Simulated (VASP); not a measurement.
# La2Al3Ge (P-6m2) in VASP: notebook

Runs on La2Al3Ge. Level: PBEsol. Tasks: single point.

Everything below comes from runs of VASP 6.6.1. Logs are shortened: lines on timing, memory, paths and dates and some standing lists are left out, and cuts for length are marked.

## 1. Starting point

Symmetry: P-6m2, No. 187, hexagonal system. Conventional cell: a = 4.512 Å, b = 4.512 Å, c = 9.107 Å, α = 90.00°, β = 90.00°, γ = 120.00°. Around La (site symmetry 3m) lie 9 Al at 3.46 Å and 3 Ge at 3.46 Å. Al (site symmetry -6m2) has 3 Al at 2.60 Å as nearest neighbours. Al (site symmetry -6m2) has 3 Ge at 2.60 Å as nearest neighbours. Al (site symmetry -6m2) is surrounded by 3 Al at 2.60 Å. Around Ge (site symmetry -6m2) lie 3 Al at 2.60 Å.

The cell comes from a database or a generator and needn't be the stable form of this composition.

## 2. Single point, PBEsol

Input file INCAR:

```
PREC = Accurate
ENCUT = 520
EDIFF = 1E-6
ISMEAR = -1
SIGMA = 0.1
LREAL = False
LASPH = True
NELM = 100
ALGO = Normal
ISIF = 2
LWAVE = False
LCHARG = False
GGA = PS
NBANDS = 32
```

Input file KPOINTS:

```
regular mesh
0
Gamma
  6 6 3
```

Input file POSCAR:

```
La2Al3Ge
1.0
    4.5118536142      0.0000000000      0.0000000000
   -2.2559268071      3.9073736970      0.0000000000
    0.0000000000      0.0000000000      9.1067505002
La Al Ge
2 3 1
Direct
    0.6666666667      0.3333333333      0.2494100000
    0.6666666667      0.3333333333      0.7505900000
    0.0000000000      0.0000000000      0.5000000000
    0.3333333333      0.6666666667      0.0000000000
    0.3333333333      0.6666666667      0.5000000000
    0.0000000000      0.0000000000      0.0000000000
```

Potentials or basis: VASP PAW PBE potentials, release 64 (La, Al, Ge_d).

Started as:

```
cat potpaw_PBE.64/La/POTCAR potpaw_PBE.64/Al/POTCAR potpaw_PBE.64/Ge_d/POTCAR > POTCAR
mpirun -np 1 vasp_std > vasp.out
```

OUTCAR:

```text
PREC = Accurate
   ENCUT = 520
   EDIFF = 1E-6
   ISMEAR = -1
   LREAL = False
   LASPH = True
   NELM = 100
   ISIF = 2
   GGA = PS

 ion  position               nearest neighbor table
   1  0.667  0.333  0.249-   4 3.46   4 3.46   4 3.46   5 3.46   3 3.46   5 3.46   3 3.46   3 3.46
                             5 3.46
   2  0.667  0.333  0.751-   4 3.46   4 3.46   4 3.46   5 3.46   3 3.46   5 3.46   3 3.46   3 3.46
                             5 3.46
   3  0.000  0.000  0.500-   5 2.60   5 2.60   5 2.60   2 3.46   1 3.46   1 3.46   2 3.46   2 3.46
                             1 3.46
   4  0.333  0.667  0.000-   6 2.60   6 2.60   6 2.60   1 3.46   2 3.46   1 3.46   2 3.46   1 3.46
                             2 3.46
   5  0.333  0.667  0.500-   3 2.60   3 2.60   3 2.60   1 3.46   2 3.46   1 3.46   2 3.46   1 3.46
                             2 3.46
   6  0.000  0.000  0.000-   4 2.60   4 2.60   4 2.60

  LATTYP: Found a hexagonal cell.
 ALAT       =     4.5118536142
 C/A-ratio  =     2.0184055776

  Lattice vectors:

 A1 = (   4.5118536142,   0.0000000000,   0.0000000000)
 A2 = (  -2.2559268071,   3.9073736970,   0.0000000000)
 A3 = (   0.0000000000,   0.0000000000,   9.1067505002)

Analysis of symmetry for initial positions (statically):
=====================================================================
 Subroutine PRICEL returns:
 Original cell was already a primitive cell.

 Routine SETGRP: Setting up the symmetry group for a
 hexagonal supercell.

 Subroutine GETGRP returns: Found 12 space group operations
 (whereof 12 operations were pure point group operations)
 out of a pool of 24 trial point group operations.

The static configuration has the point symmetry D_3h.

Analysis of symmetry for dynamics (positions and initial velocities):
=====================================================================
 Subroutine PRICEL returns:
 Original cell was already a primitive cell.

 Routine SETGRP: Setting up the symmetry group for a
 hexagonal supercell.

 Subroutine GETGRP returns: Found 12 space group operations
 (whereof 12 operations were pure point group operations)
 out of a pool of 24 trial point group operations.

The dynamic configuration has the point symmetry D_3h.

 Subroutine INISYM returns: Found 12 space group operations
 (whereof 12 operations are pure point group operations),
 and found     1 'primitive' translations

----------------------------------------------------------------------------------------

                                     Primitive cell

  volume of cell :     160.5474

  direct lattice vectors                    reciprocal lattice vectors
     4.511853614  0.000000000  0.000000000     0.221638396  0.127963189  0.000000000
    -2.255926807  3.907373697  0.000000000     0.000000000  0.255926379  0.000000000
     0.000000000  0.000000000  9.106750500     0.000000000  0.000000000  0.109808652

  length of vectors
     4.511853614  4.511848287  9.106750500     0.255926076  0.255926379  0.109808652

  position of ions in fractional coordinates (direct lattice)
     0.666666667  0.333333333  0.249410000
     0.666666667  0.333333333  0.750590000
     0.000000000  0.000000000  0.500000000
     0.333333333  0.666666667  0.000000000
     0.333333333  0.666666667  0.500000000
     0.000000000  0.000000000  0.000000000

  ion indices of the primitive-cell ions
   primitive index   ion index
                 1           1
                 2           2
                 3           3
                 4           4
                 5           5
                 6           6

----------------------------------------------------------------------------------------

 KPOINTS: regular mesh

Automatic generation of k-mesh.
 Grid dimensions read from file:
 generate k-points for:    6    6    3

 Generating k-lattice:

  Cartesian coordinates                     Fractional coordinates (reciprocal lattice)
     0.036939733  0.021327198  0.000000000     0.166666667  0.000000000  0.000000000
     0.000000000  0.042654396  0.000000000     0.000000000  0.166666667  0.000000000
     0.000000000  0.000000000  0.036602884     0.000000000  0.000000000  0.333333333

  Length of vectors
     0.042654346  0.042654396  0.036602884

  Shift w.r.t. Gamma in fractional coordinates (k-lattice)
     0.000000000  0.000000000  0.000000000

 Subroutine IBZKPT returns following result:
 ===========================================

 Found     14 irreducible k-points:

 Following reciprocal coordinates:
            Coordinates               Weight
  0.000000  0.000000  0.000000      1.000000
  0.166667  0.000000  0.000000      6.000000
  0.333333  0.000000  0.000000      6.000000
  0.500000  0.000000  0.000000      3.000000
  0.166667  0.166667  0.000000      6.000000
  0.333333  0.166667  0.000000     12.000000
  0.333333  0.333333  0.000000      2.000000
  0.000000  0.000000  0.333333      2.000000
  0.166667  0.000000  0.333333     12.000000
  0.333333  0.000000  0.333333     12.000000
  0.500000  0.000000  0.333333      6.000000
  0.166667  0.166667  0.333333     12.000000
  0.333333  0.166667  0.333333     24.000000
  0.333333  0.333333  0.333333      4.000000
   k-points           NKPTS =     14   k-points in BZ     NKDIM =     14   number of bands    NBANDS=     32
   number of dos      NEDOS =    301   number of ions     NIONS =      6
   total plane-waves  NPLWV =  90720
   dimension x,y,z NGX =    36 NGY =   36 NGZ =   70
   dimension x,y,z NGXF=    72 NGYF=   72 NGZF=  140
   ions per type =               2   3   1
   NGX,Y,Z   is equivalent  to a cutoff of  13.26, 13.26, 12.78 a.u.
   NGXF,Y,Z  is equivalent  to a cutoff of  26.53, 26.53, 25.56 a.u.
 SYSTEM =  unknown system
   PREC   = accura    normal or accurate (medium, high low for compatibility)
   ISTART =      0    job   : 0-new  1-cont  2-samecut
   ICHARG =      2    charge: 1-file 2-atom 10-const
   ISPIN  =      1    spin polarized calculation?
   LNONCOLLINEAR =      F non collinear calculations
   LSORBIT =      F    spin-orbit coupling
   LASPH  =      T    aspherical Exc in radial PAW
   ENCUT  =  520.0 eV  38.22 Ry    6.18 a.u.   8.39  8.39 16.93*2*pi/ulx,y,z
   NELM   =    100;   NELMIN=  2; NELMDL= -5     # of ELM steps
   EDIFF  = 0.1E-05   stopping-criterion for ELM
   LREAL  =      F    real-space projection
   EDIFFG = 0.1E-04   stopping-criterion for IOM
   NSW    =      0    number of steps for IOM
   IBRION =     -1    ionic relax: 0-MD 1-quasi-New 2-CG
   NFREE  =      0    steps in history (QN), initial steepest desc. (CG)
   ISIF   =      2    stress and relaxation
   ISYM   =      2    0-nonsym 1-usesym 2-fastsym
   POTIM  = 0.5000    time-step for ionic-motion
   TEBEG  =    0.0;   TEEND  =   0.0 temperature during run
   PSTRESS=    0.0 pullay stress
   NELECT =      45.0000    total number of electrons
   NUPDOWN=      -1.0000    fix difference up-down
   EMIN   =  10.00;   EMAX   =-10.00  energy-range for DOS
   EFERMI =   0.00;   METHOD = LEGACY
   ISMEAR =    -1;   SIGMA  =   0.10  broadening in eV -4-tet -1-fermi 0-gaus
   EFERMI_NEDOS =   21; number of points for ismear=-14 and -15
   IALGO  =     38    algorithm
   IMIX   =      4    mixing-type and parameters
     AMIX     =   0.40;   BMIX     =  1.00
     AMIX_MAG =   1.60;   BMIX_MAG =  1.00
  volume/ion in A,a.u.               =      26.76       180.57
  Fermi-wavevector in a.u.,A,eV,Ry     =   1.071382  2.024619 15.617589  1.147860
  Thomas-Fermi vector in A             =   2.207121
   LORBIT       =      0    0 simple, 1 ext, 2 COOP (PROOUT), +10 PAW based schemes
   GGA     = PS    functional components
   LHFCALC =     F    Hartree Fock is set to
   AEXX    =    0.0000 exact exchange contribution
   IVDW    =     0    specifies the selected vdW correction
   LEPSILON=     F    determine dielectric tensor
   LRPA    =     F    only Hartree local field effects (RPA)
 non-spin polarized calculation
  energy-cutoff  :      520.00
  volume of cell :      160.55
 maximum number of plane-waves:      4359
 NGX is ok and might be reduce to    36
   NGX = 17   NGY = 17   NGZ = 33

 number of electron      45.0000012 magnetization

 Free energy of the ion-electron system (eV)
  ---------------------------------------------------
  ext. energy  EPLUGINS =         0.00000000
  ---------------------------------------------------
  free energy    TOTEN  =       -31.01279193 eV

  energy without entropy =      -30.92577223  energy(sigma->0) =      -30.96928208

 E-fermi :   6.1099     XC(G=0):  -9.6119

 val. band max:        6.0240574021   @ k =   0.3333   0.3333   0.0000
 cond. band min:       6.1330911419   @ k =   0.1667   0.1667   0.0000
 fundamental gap:      0.1090337399
 Fermi energy:         6.1099078168

 k-point     1 :       0.0000    0.0000    0.0000
  band No.  band energies     occupation
      1     -26.6506      2.00000
      2     -26.6438      2.00000
      3     -18.0580      2.00000
      4     -18.0580      2.00000
      5     -18.0133      2.00000
      6     -18.0132      2.00000
[... 24 lines left out ...]
     31       7.7024      0.00000
     32       7.8361      0.00000

 k-point     2 :       0.1667    0.0000    0.0000
  band No.  band energies     occupation
      1     -26.6473      2.00000
      2     -26.6407      2.00000
      3     -18.0580      2.00000
      4     -18.0574      2.00000
      5     -18.0134      2.00000
      6     -18.0133      2.00000
[... 24 lines left out ...]
     31       7.9054      0.00000
     32       7.9600      0.00000
[... 383 lines left out ...]
     31       8.0332      0.00000
     32       8.0668      0.00000

 k-point    14 :       0.3333    0.3333    0.3333
  band No.  band energies     occupation
      1     -26.6341      2.00000
      2     -26.6311      2.00000
      3     -18.0571      2.00000
      4     -18.0567      2.00000
      5     -18.0140      2.00000
      6     -18.0135      2.00000
[... 24 lines left out ...]
     31       8.0609      0.00000
     32       8.0933      0.00000

------------------------ aborting loop because EDIFF is reached ----------------------------------------

  FORCE on cell =-STRESS in cart. coord.  units (eV):
  Direction    XX          YY          ZZ          XY          YZ          ZX
  --------------------------------------------------------------------------------------
  -------------------------------------------------------------------------------------
  Total       -6.7556510     -6.7556297     -5.7440059      0.0000000      0.0000000      0.0000000
  in kB      -67.4177727    -67.4175604    -57.3220969      0.0000000      0.0000000      0.0000000
  external PRESSURE =     -64.0524766 kB  Pullay stress =       0.0000000 kB

 VOLUME and BASIS-vectors are now :
 -----------------------------------------------------------------------------
  energy-cutoff  :      520.00
  volume of cell :      160.55
      direct lattice vectors                 reciprocal lattice vectors
     4.511853614  0.000000000  0.000000000     0.221638396  0.127963189  0.000000000
    -2.255926807  3.907373697  0.000000000     0.000000000  0.255926379  0.000000000
     0.000000000  0.000000000  9.106750500     0.000000000  0.000000000  0.109808652

 POSITION                                       TOTAL-FORCE (eV/Angst)
 -----------------------------------------------------------------------------------
      2.25593      1.30246      2.27131         0.000000      0.000000     -0.060465
      2.25593      1.30246      6.83544         0.000000      0.000000      0.060465
      0.00000      0.00000      4.55338         0.000000      0.000000      0.000000
     -0.00000      2.60492      0.00000        -0.000000     -0.000000      0.000000
     -0.00000      2.60492      4.55338         0.000000     -0.000000      0.000000
      0.00000      0.00000      0.00000        -0.000000     -0.000000      0.000000
 -----------------------------------------------------------------------------------
    total drift:                               -0.000001     -0.000021      0.000000

  FREE ENERGIE OF THE ION-ELECTRON SYSTEM (eV)
  ---------------------------------------------------
  free  energy   TOTEN  =       -31.0127919343 eV

  energy  without entropy=      -30.9257722253  energy(sigma->0) =      -30.96928208
```

It took 93 s on 1 thread of Intel Xeon Platinum 8259CL at 2.50GHz (Skylake/Cascade Lake), shared host; peak memory 0.34 GiB.

What came out:

```
Free energy            : -31.0128 eV
Pressure               : -6.4 GPa
Largest force          : 0.060 eV/Å
Band gap on the k mesh : none (metal or under the smearing width)
```

Forces on the atoms (eV/Å):
```
La   0.000  0.000 -0.060
La   0.000  0.000  0.060
Al   0.000  0.000  0.000
Al   0.000  0.000  0.000
Al   0.000  0.000  0.000
Ge   0.000  0.000  0.000
```

Caveat: the PAW data sets were made with another functional, which shifts forces and pressure a little.

## 3. Single point, PBEsol

This run uses another cell than the first one, of 27.75 Å³/atom, 1.037 times its volume.

Input file INCAR:

```
SYSTEM = La2Al3Ge
  ALGO = Normal
  EDIFF = 1E-6
  ENCUT = 520
  GGA = PS
  ISIF = 2
  ISMEAR = -1
  LASPH = .True.
  LCHARG = .False.
  LREAL = .False.
  LWAVE = .False.
  NBANDS = 32
  NELM = 80
  PREC = Accurate
  SIGMA = 0.1
```

Input file KPOINTS:

```
k-points
0
Gamma
  6 6 3
  0 0 0
```

Changes to POSCAR since step 2:

```diff
@@ -2,5 +2,5 @@
 1.0
-    4.5118536142      0.0000000000      0.0000000000
-   -2.2559268071      3.9073736970      0.0000000000
-    0.0000000000      0.0000000000      9.1067505002
+    4.5668816425      0.0000000000      0.0000000000
+   -2.2834408212      3.9550292925      0.0000000000
+    0.0000000000      0.0000000000      9.2178193795
 La Al Ge
```

Potentials or basis: VASP PAW PBE potentials, release 64 (La, Al, Ge_d).

Started as:

```
cat potpaw_PBE.64/La/POTCAR potpaw_PBE.64/Al/POTCAR potpaw_PBE.64/Ge_d/POTCAR > POTCAR
mpirun -np 1 vasp_std > vasp.out
```

OUTCAR:

```text
SYSTEM = La2Al3Ge
   EDIFF = 1E-6
   ENCUT = 520
   GGA = PS
   ISIF = 2
   ISMEAR = -1
   LASPH = .True.
   LREAL = .False.
   NELM = 80
   PREC = Accurate

 ion  position               nearest neighbor table
   1  0.667  0.333  0.249-   4 3.50   4 3.50   4 3.50   5 3.51   3 3.51   3 3.51   5 3.51   3 3.51
                             5 3.51
   2  0.667  0.333  0.751-   4 3.50   4 3.50   4 3.50   5 3.51   3 3.51   3 3.51   5 3.51   3 3.51
                             5 3.51
   3  0.000  0.000  0.500-   5 2.64   5 2.64   5 2.64   2 3.51   1 3.51   1 3.51   2 3.51   2 3.51
                             1 3.51
   4  0.333  0.667  0.000-   6 2.64   6 2.64   6 2.64   1 3.50   2 3.50   1 3.50   2 3.50   1 3.50
                             2 3.50
   5  0.333  0.667  0.500-   3 2.64   3 2.64   3 2.64   1 3.51   2 3.51   1 3.51   2 3.51   1 3.51
                             2 3.51
   6  0.000  0.000  0.000-   4 2.64   4 2.64   4 2.64

  LATTYP: Found a hexagonal cell.
 ALAT       =     4.5668816425
 C/A-ratio  =     2.0184055776

  Lattice vectors:

 A1 = (   4.5668816425,   0.0000000000,   0.0000000000)
 A2 = (  -2.2834408212,   3.9550292925,   0.0000000000)
 A3 = (   0.0000000000,   0.0000000000,   9.2178193795)

Analysis of symmetry for initial positions (statically):
[... 178 lines left out ...]
 k-point     1 :       0.0000    0.0000    0.0000
  band No.  band energies     occupation
      1     -27.0730      2.00000
      2     -27.0675      2.00000
      3     -18.3551      2.00000
      4     -18.3551      2.00000
      5     -18.3129      2.00000
      6     -18.3129      2.00000
[... 479 lines left out ...]
     31       7.6330      0.00000
     32       7.6417      0.00000

------------------------ aborting loop because EDIFF is reached ----------------------------------------

  FORCE on cell =-STRESS in cart. coord.  units (eV):
  Direction    XX          YY          ZZ          XY          YZ          ZX
  --------------------------------------------------------------------------------------
  -------------------------------------------------------------------------------------
  Total       -8.6578549     -8.6578277     -7.1272883     -0.0000000     -0.0000000      0.0000000
  in kB      -83.3150064    -83.3147441    -68.5862811     -0.0000000     -0.0000000      0.0000000
  external PRESSURE =     -78.4053439 kB  Pullay stress =       0.0000000 kB

 VOLUME and BASIS-vectors are now :
 -----------------------------------------------------------------------------
  energy-cutoff  :      520.00
  volume of cell :      166.49
      direct lattice vectors                 reciprocal lattice vectors
     4.566881643  0.000000000  0.000000000     0.218967794  0.126421314  0.000000000
    -2.283440821  3.955029292  0.000000000     0.000000000  0.252842628  0.000000000
     0.000000000  0.000000000  9.217819379     0.000000000  0.000000000  0.108485528

 POSITION                                       TOTAL-FORCE (eV/Angst)
 -----------------------------------------------------------------------------------
      2.28344      1.31834      2.29902         0.000000      0.000000     -0.057413
      2.28344      1.31834      6.91880         0.000000      0.000000      0.057413
      0.00000      0.00000      4.60891        -0.000000      0.000000      0.000000
     -0.00000      2.63669      0.00000        -0.000000      0.000000      0.000000
     -0.00000      2.63669      4.60891         0.000000      0.000000      0.000000
      0.00000      0.00000      0.00000        -0.000000     -0.000000      0.000000
 -----------------------------------------------------------------------------------
    total drift:                               -0.000001     -0.000020      0.000000

  FREE ENERGIE OF THE ION-ELECTRON SYSTEM (eV)
  ---------------------------------------------------
  free  energy   TOTEN  =       -30.7480125245 eV

  energy  without entropy=      -30.6575373125  energy(sigma->0) =      -30.70277492
```

OSZICAR:

```text
N       E                     dE             d eps       ncg     rms          rms(c)
DAV:   1     0.458461493941E+03    0.45846E+03   -0.17132E+04   928   0.201E+03
DAV:   2     0.551704920852E+02   -0.40329E+03   -0.38218E+03  1176   0.434E+02
DAV:   3    -0.243341141790E+02   -0.79505E+02   -0.76513E+02  1296   0.191E+02
DAV:   4    -0.302011219550E+02   -0.58670E+01   -0.57723E+01  1696   0.507E+01
DAV:   5    -0.307991274720E+02   -0.59801E+00   -0.59622E+00  1624   0.136E+01    0.465E+00
DAV:   6    -0.307818425699E+02    0.17285E-01   -0.22513E+00  1624   0.741E+00    0.229E+00
DAV:   7    -0.307524441351E+02    0.29398E-01   -0.25541E-01  1560   0.304E+00    0.900E-01
DAV:   8    -0.307472275906E+02    0.52165E-02   -0.40609E-02  1624   0.136E+00    0.233E-01
DAV:   9    -0.307477698735E+02   -0.54228E-03   -0.40249E-03  1584   0.439E-01    0.111E-01
DAV:  10    -0.307479605351E+02   -0.19066E-03   -0.10258E-03  1696   0.211E-01    0.399E-02
DAV:  11    -0.307480080456E+02   -0.47511E-04   -0.20093E-04  1672   0.785E-02    0.137E-02
DAV:  12    -0.307480110957E+02   -0.30501E-05   -0.33918E-05  1760   0.387E-02    0.889E-03
DAV:  13    -0.307480126260E+02   -0.15303E-05   -0.68145E-06  1400   0.135E-02    0.386E-03
DAV:  14    -0.307480125245E+02    0.10154E-06   -0.17998E-06  1080   0.116E-02
   1 F= -.30748013E+02 E0= -.30702775E+02  d E =-.904752E-01
```

It took 1.7 min on 1 thread of Intel Xeon Platinum 8259CL at 2.50GHz (Skylake/Cascade Lake), shared host; peak memory 0.34 GiB.

What came out:

| Property | Result |
| --- | --- |
| Free energy | -30.7480 eV |
| Pressure | -7.8 GPa |
| Largest force | 0.057 eV/Å |
| Band gap on the k mesh | none (metal or under the smearing width) |

Forces in eV/Å, atoms in the order of the input:
```
La   0.000  0.000 -0.057
La   0.000  0.000  0.057
Al   0.000  0.000  0.000
Al   0.000  0.000  0.000
Al   0.000  0.000  0.000
Ge   0.000  0.000  0.000
```

Stress tensor (GPa, compression positive):
```
-8.33  0.00  0.00
 0.00 -8.33  0.00
 0.00  0.00 -6.86
```

Caveat: the PAW data sets were made with another functional, which shifts forces and pressure a little.
